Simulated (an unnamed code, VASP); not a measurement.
# Cross-check of SiO2 between VASP and the unnamed code, part 2 of 2

One calculation is typed for both programs; each brings its own data sets and cutoff. How far apart do they land?

VASP 6.6.1 and the unnamed code.

So far. Step 2 (unnamed code: single point, PBEsol): The run ends at a pressure of -0.51 GPa, with forces up to 0.034 eV/Å.

### 3. VASP: single point, PBEsol

Level of this step: PBEsol; plane waves and PAW (Si, O) (VASP).

The same cell, functional, mesh and smearing now go to VASP, with its own data sets and cutoff.

Lines of VASP's logs that name or quote its potential files are left out.

Input file INCAR:

```
SYSTEM = SiO2
PREC = Normal
ENCUT = 400
EDIFF = 1E-05
NELM = 120
ISMEAR = 0
SIGMA = 0.05
LREAL = Auto
ALGO = Fast
GGA = PS
LORBIT = 11
LWAVE = .FALSE.
LCHARG = .FALSE.
NCORE = 8
```

Input file POSCAR:

```
SiO2
1.0
    9.8935550676      0.0000000000      0.0000000000
   -4.9467775338      8.5680700224      0.0000000000
    0.0000000000      0.0000000000     10.8936535972
Si O
24 48
Direct
    0.2349076362      0.0000000000      0.3333333334
    0.2349076362      0.0000000000      0.8333333334
    0.2349076362      0.5000000000      0.3333333334
    0.2349076362      0.5000000000      0.8333333334
    0.7349076362      0.0000000000      0.3333333334
    0.7349076362      0.0000000000      0.8333333334
    0.7349076362      0.5000000000      0.3333333334
    0.7349076362      0.5000000000      0.8333333334
    0.2650923638      0.2650923638      0.0000000000
    0.2650923638      0.2650923638      0.5000000000
    0.2650923638      0.7650923638      0.0000000000
    0.2650923638      0.7650923638      0.5000000000
    0.7650923638      0.2650923638      0.0000000000
    0.7650923638      0.2650923638      0.5000000000
    0.7650923638      0.7650923638      0.0000000000
    0.7650923638      0.7650923638      0.5000000000
    0.0000000000      0.2349076362      0.1666666666
    0.0000000000      0.2349076362      0.6666666666
    0.0000000000      0.7349076362      0.1666666666
    0.0000000000      0.7349076362      0.6666666666
    0.5000000000      0.2349076362      0.1666666666
    0.5000000000      0.2349076362      0.6666666666
    0.5000000000      0.7349076362      0.1666666666
    0.5000000000      0.7349076362      0.6666666666
    0.3659522304      0.0722798524      0.2256736172
    0.3659522304      0.0722798524      0.7256736172
    0.3659522304      0.5722798524      0.2256736172
    0.3659522304      0.5722798524      0.7256736172
    0.8659522304      0.0722798524      0.2256736172
    0.8659522304      0.0722798524      0.7256736172
    0.8659522304      0.5722798524      0.2256736172
    0.8659522304      0.5722798524      0.7256736172
    0.4277201476      0.2936723780      0.0590069505
    0.4277201476      0.2936723780      0.5590069505
    0.4277201476      0.7936723780      0.0590069505
    0.4277201476      0.7936723780      0.5590069505
    0.9277201476      0.2936723780      0.0590069505
    0.9277201476      0.2936723780      0.5590069505
    0.9277201476      0.7936723780      0.0590069505
    0.9277201476      0.7936723780      0.5590069505
    0.2063276220      0.1340477696      0.3923402838
    0.2063276220      0.1340477696      0.8923402838
    0.2063276220      0.6340477696      0.3923402838
    0.2063276220      0.6340477696      0.8923402838
    0.7063276220      0.1340477696      0.3923402838
    0.7063276220      0.1340477696      0.8923402838
    0.7063276220      0.6340477696      0.3923402838
    0.7063276220      0.6340477696      0.8923402838
    0.1340477696      0.2063276220      0.1076597162
    0.1340477696      0.2063276220      0.6076597162
    0.1340477696      0.7063276220      0.1076597162
    0.1340477696      0.7063276220      0.6076597162
    0.6340477696      0.2063276220      0.1076597162
    0.6340477696      0.2063276220      0.6076597162
    0.6340477696      0.7063276220      0.1076597162
    0.6340477696      0.7063276220      0.6076597162
    0.2936723780      0.4277201476      0.4409930495
    0.2936723780      0.4277201476      0.9409930495
    0.2936723780      0.9277201476      0.4409930495
    0.2936723780      0.9277201476      0.9409930495
    0.7936723780      0.4277201476      0.4409930495
    0.7936723780      0.4277201476      0.9409930495
    0.7936723780      0.9277201476      0.4409930495
    0.7936723780      0.9277201476      0.9409930495
    0.0722798524      0.3659522304      0.2743263828
    0.0722798524      0.3659522304      0.7743263828
    0.0722798524      0.8659522304      0.2743263828
    0.0722798524      0.8659522304      0.7743263828
    0.5722798524      0.3659522304      0.2743263828
    0.5722798524      0.3659522304      0.7743263828
    0.5722798524      0.8659522304      0.2743263828
    0.5722798524      0.8659522304      0.7743263828
```

Input file KPOINTS:

```
Automatic mesh
0
Gamma
2 2 1
0 0 0
```

The projector-augmented-wave data sets are Si and O (PBE family, release 64).

Started as:

```
> mpirun -np 8 vasp_std
```

Numbers of over 12 decimals in the logs are rounded to 6 here.

The log of the run:

```text
[banner, memory and clock lines left out]
running    8 mpi-ranks, on    1 nodes
[...]
|                                                                             |
|           W    W    AA    RRRRR   N    N  II  N    N   GGGG   !!!           |
|           W    W   A  A   R    R  NN   N  II  NN   N  G    G  !!!           |
|           W    W  A    A  R    R  N N  N  II  N N  N  G       !!!           |
|           W WW W  AAAAAA  RRRRR   N  N N  II  N  N N  G  GGG   !            |
|           WW  WW  A    A  R   R   N   NN  II  N   NN  G    G                |
|           W    W  A    A  R    R  N    N  II  N    N   GGGG   !!!           |
|                                                                             |
|     For optimal performance we recommend to set                             |
|       NCORE = 2 up to number-of-cores-per-socket                            |
|     NCORE specifies how many cores store one orbital (NPAR=cpu/NCORE).      |
|     This setting can greatly improve the performance of VASP for DFT.       |
[...]
|                                                                             |
|     You enforced a specific xc type in the INCAR file but a different       |
|     [... a line on the potential file left out ...]
|     I HOPE YOU KNOW WHAT YOU ARE DOING!                                     |
|                                                                             |

 LDA part: xc-table for (Slater+PW92), standard interpolation
 POSCAR, INCAR and KPOINTS ok, starting setup
[...]
entering main loop
       N       E                     dE             d eps       ncg     rms          rms(c)
DAV:   1     0.225403094410E+04    0.22540E+04   -0.17716E+05   936   0.126E+03
DAV:   2    -0.471588129068E+03   -0.27256E+04   -0.26741E+04  1092   0.326E+02
DAV:   3    -0.657033849235E+03   -0.18545E+03   -0.18464E+03  1072   0.937E+01
DAV:   4    -0.660362954234E+03   -0.33291E+01   -0.33200E+01  1096   0.130E+01
[...]
RMM:  14    -0.593135936628E+03   -0.10534E-03   -0.73114E-04  1130   0.436E-02    0.513E-02
RMM:  15    -0.593135948467E+03   -0.11839E-04   -0.22955E-04  1076   0.211E-02    0.337E-02
RMM:  16    -0.593135938727E+03    0.97404E-05   -0.88758E-05   979   0.182E-02
   1 F= -.59313594E+03 E0= -.59313594E+03  d E =-.988339E-20
```

Parts of OUTCAR (step 3):

```text
  Total      -27.3923249    -27.3923249    -28.4574923     -0.0000000      0.0000000     -0.0000000
  in kB      -47.5259200    -47.5259200    -49.3739947     -0.0000000      0.0000000     -0.0000000
  external PRESSURE =     -48.1419449 kB  Pullay stress =       0.0000000 kB

 POSITION                                       TOTAL-FORCE (eV/Angst)
 -----------------------------------------------------------------------------------
      2.32407      0.00000      3.63122        -0.004178      0.000000      0.000000
      2.32407      0.00000      9.07804        -0.004178      0.000000      0.000000
     -0.14932      4.28404      3.63122        -0.004178      0.000000      0.000000
     -0.14932      4.28404      9.07804        -0.004178      0.000000      0.000000
      7.27085      0.00000      3.63122        -0.004178      0.000000      0.000000
      7.27085      0.00000      9.07804        -0.004178      0.000000      0.000000
      4.79746      4.28404      3.63122        -0.004178      0.000000      0.000000
      4.79746      4.28404      9.07804        -0.004178      0.000000      0.000000
      1.31135      2.27133      0.00000         0.002089      0.003619      0.000000
      1.31135      2.27133      5.44683         0.002089      0.003619      0.000000
     -1.16204      6.55536      0.00000         0.002089      0.003619      0.000000
     -1.16204      6.55536      5.44683         0.002089      0.003619      0.000000
      6.25813      2.27133      0.00000         0.002089      0.003619      0.000000
      6.25813      2.27133      5.44683         0.002089      0.003619      0.000000
[...]
-----------------------------------------------------------------------------------
    total drift:                               -0.000553     -0.000851     -0.000045

  FREE ENERGIE OF THE ION-ELECTRON SYSTEM (eV)
  ---------------------------------------------------
  free  energy   TOTEN  =      -593.1359387268 eV

  energy  without entropy=     -593.1359387268  energy(sigma->0) =     -593.13593873

[... 3 further parts left out ...]
[key lines of the parts left out:]
E-fermi :   1.1571
```

The gap is read on the k-mesh alone, so it is an upper bound where the band edges lie off the mesh. The PAW data sets were made with PBE, which is usual practice but a small mismatch for other functionals.

### 4. Side by side

Known differences besides the PAW data sets themselves: the cutoff is 420 eV in the unnamed code and 400 eV in VASP (PREC = Normal, projectors in real space); the unnamed code makes its cores anew for this functional, VASP keeps those of its PBE data sets; VASP leaves aspherical gradient terms in its spheres out (LASPH is not set), the unnamed code keeps them. Total energies have different zeros and are not compared.

Compared:

```csv
quantity,unnamed code,VASP,difference
pressure (GPa),-0.51,-4.81,+4.31
gap on the k mesh (eV),5.730,5.735,-0.005
```

At this near-relaxed geometry the largest component of a force difference is 20 meV/Å. The unnamed code's pressure holds a Pulay correction of 0.64 GPa; VASP's holds none.

### 5. Looking for the cause

The difference is large enough to ask for its cause, so further runs change the set-up of one program at a time, as the table lists.

```csv
run,difference in pressure (GPa)
as above,4.3
"cores kept as stored, as VASP does, whose cores stay as stored",4.4
The unnamed code's larger PAW set (cutoff 900 eV),4.2
norm-conserving potentials (cutoff 1143 eV),3.5
```

Wall times of the further runs, in the table's order: the unnamed code 4.5 s, the unnamed code 20 s and the unnamed code 29 s, on 16 threads of Arm Neoverse N1, shared host.

### 6. Outcome

```
difference in pressure (single point, PBEsol)  : 4.3 GPa
r.m.s. force difference (single point, PBEsol) : 10 meV/Å
```

What this shows: The difference in pressure is 4.3 GPa (single point, PBEsol), beyond the 1 GPa picked in this series as the mark of a large difference. For single point, PBEsol: no further run halves the difference in pressure; only the unnamed code's side was varied, and the unnamed code's runs with other potentials lie closer to each other than to VASP, which for this quantity points to VASP's side; this was not tested here. How closely two codes agree says nothing of how well the functional describes the real material.

[Lines on the potential files, build, host, timing and source positions are cut from VASP's logs without a mark.]

[Logs are printed without paths, hosts, clocks, repeated set-up lines and the standing remarks that a program may print on its own settings, such as how far it seeks lower states.]

[Hosts, paths, dates, database ids (printed as entryN), source tags and the programs' standing remarks are cut or masked in the printed files.]
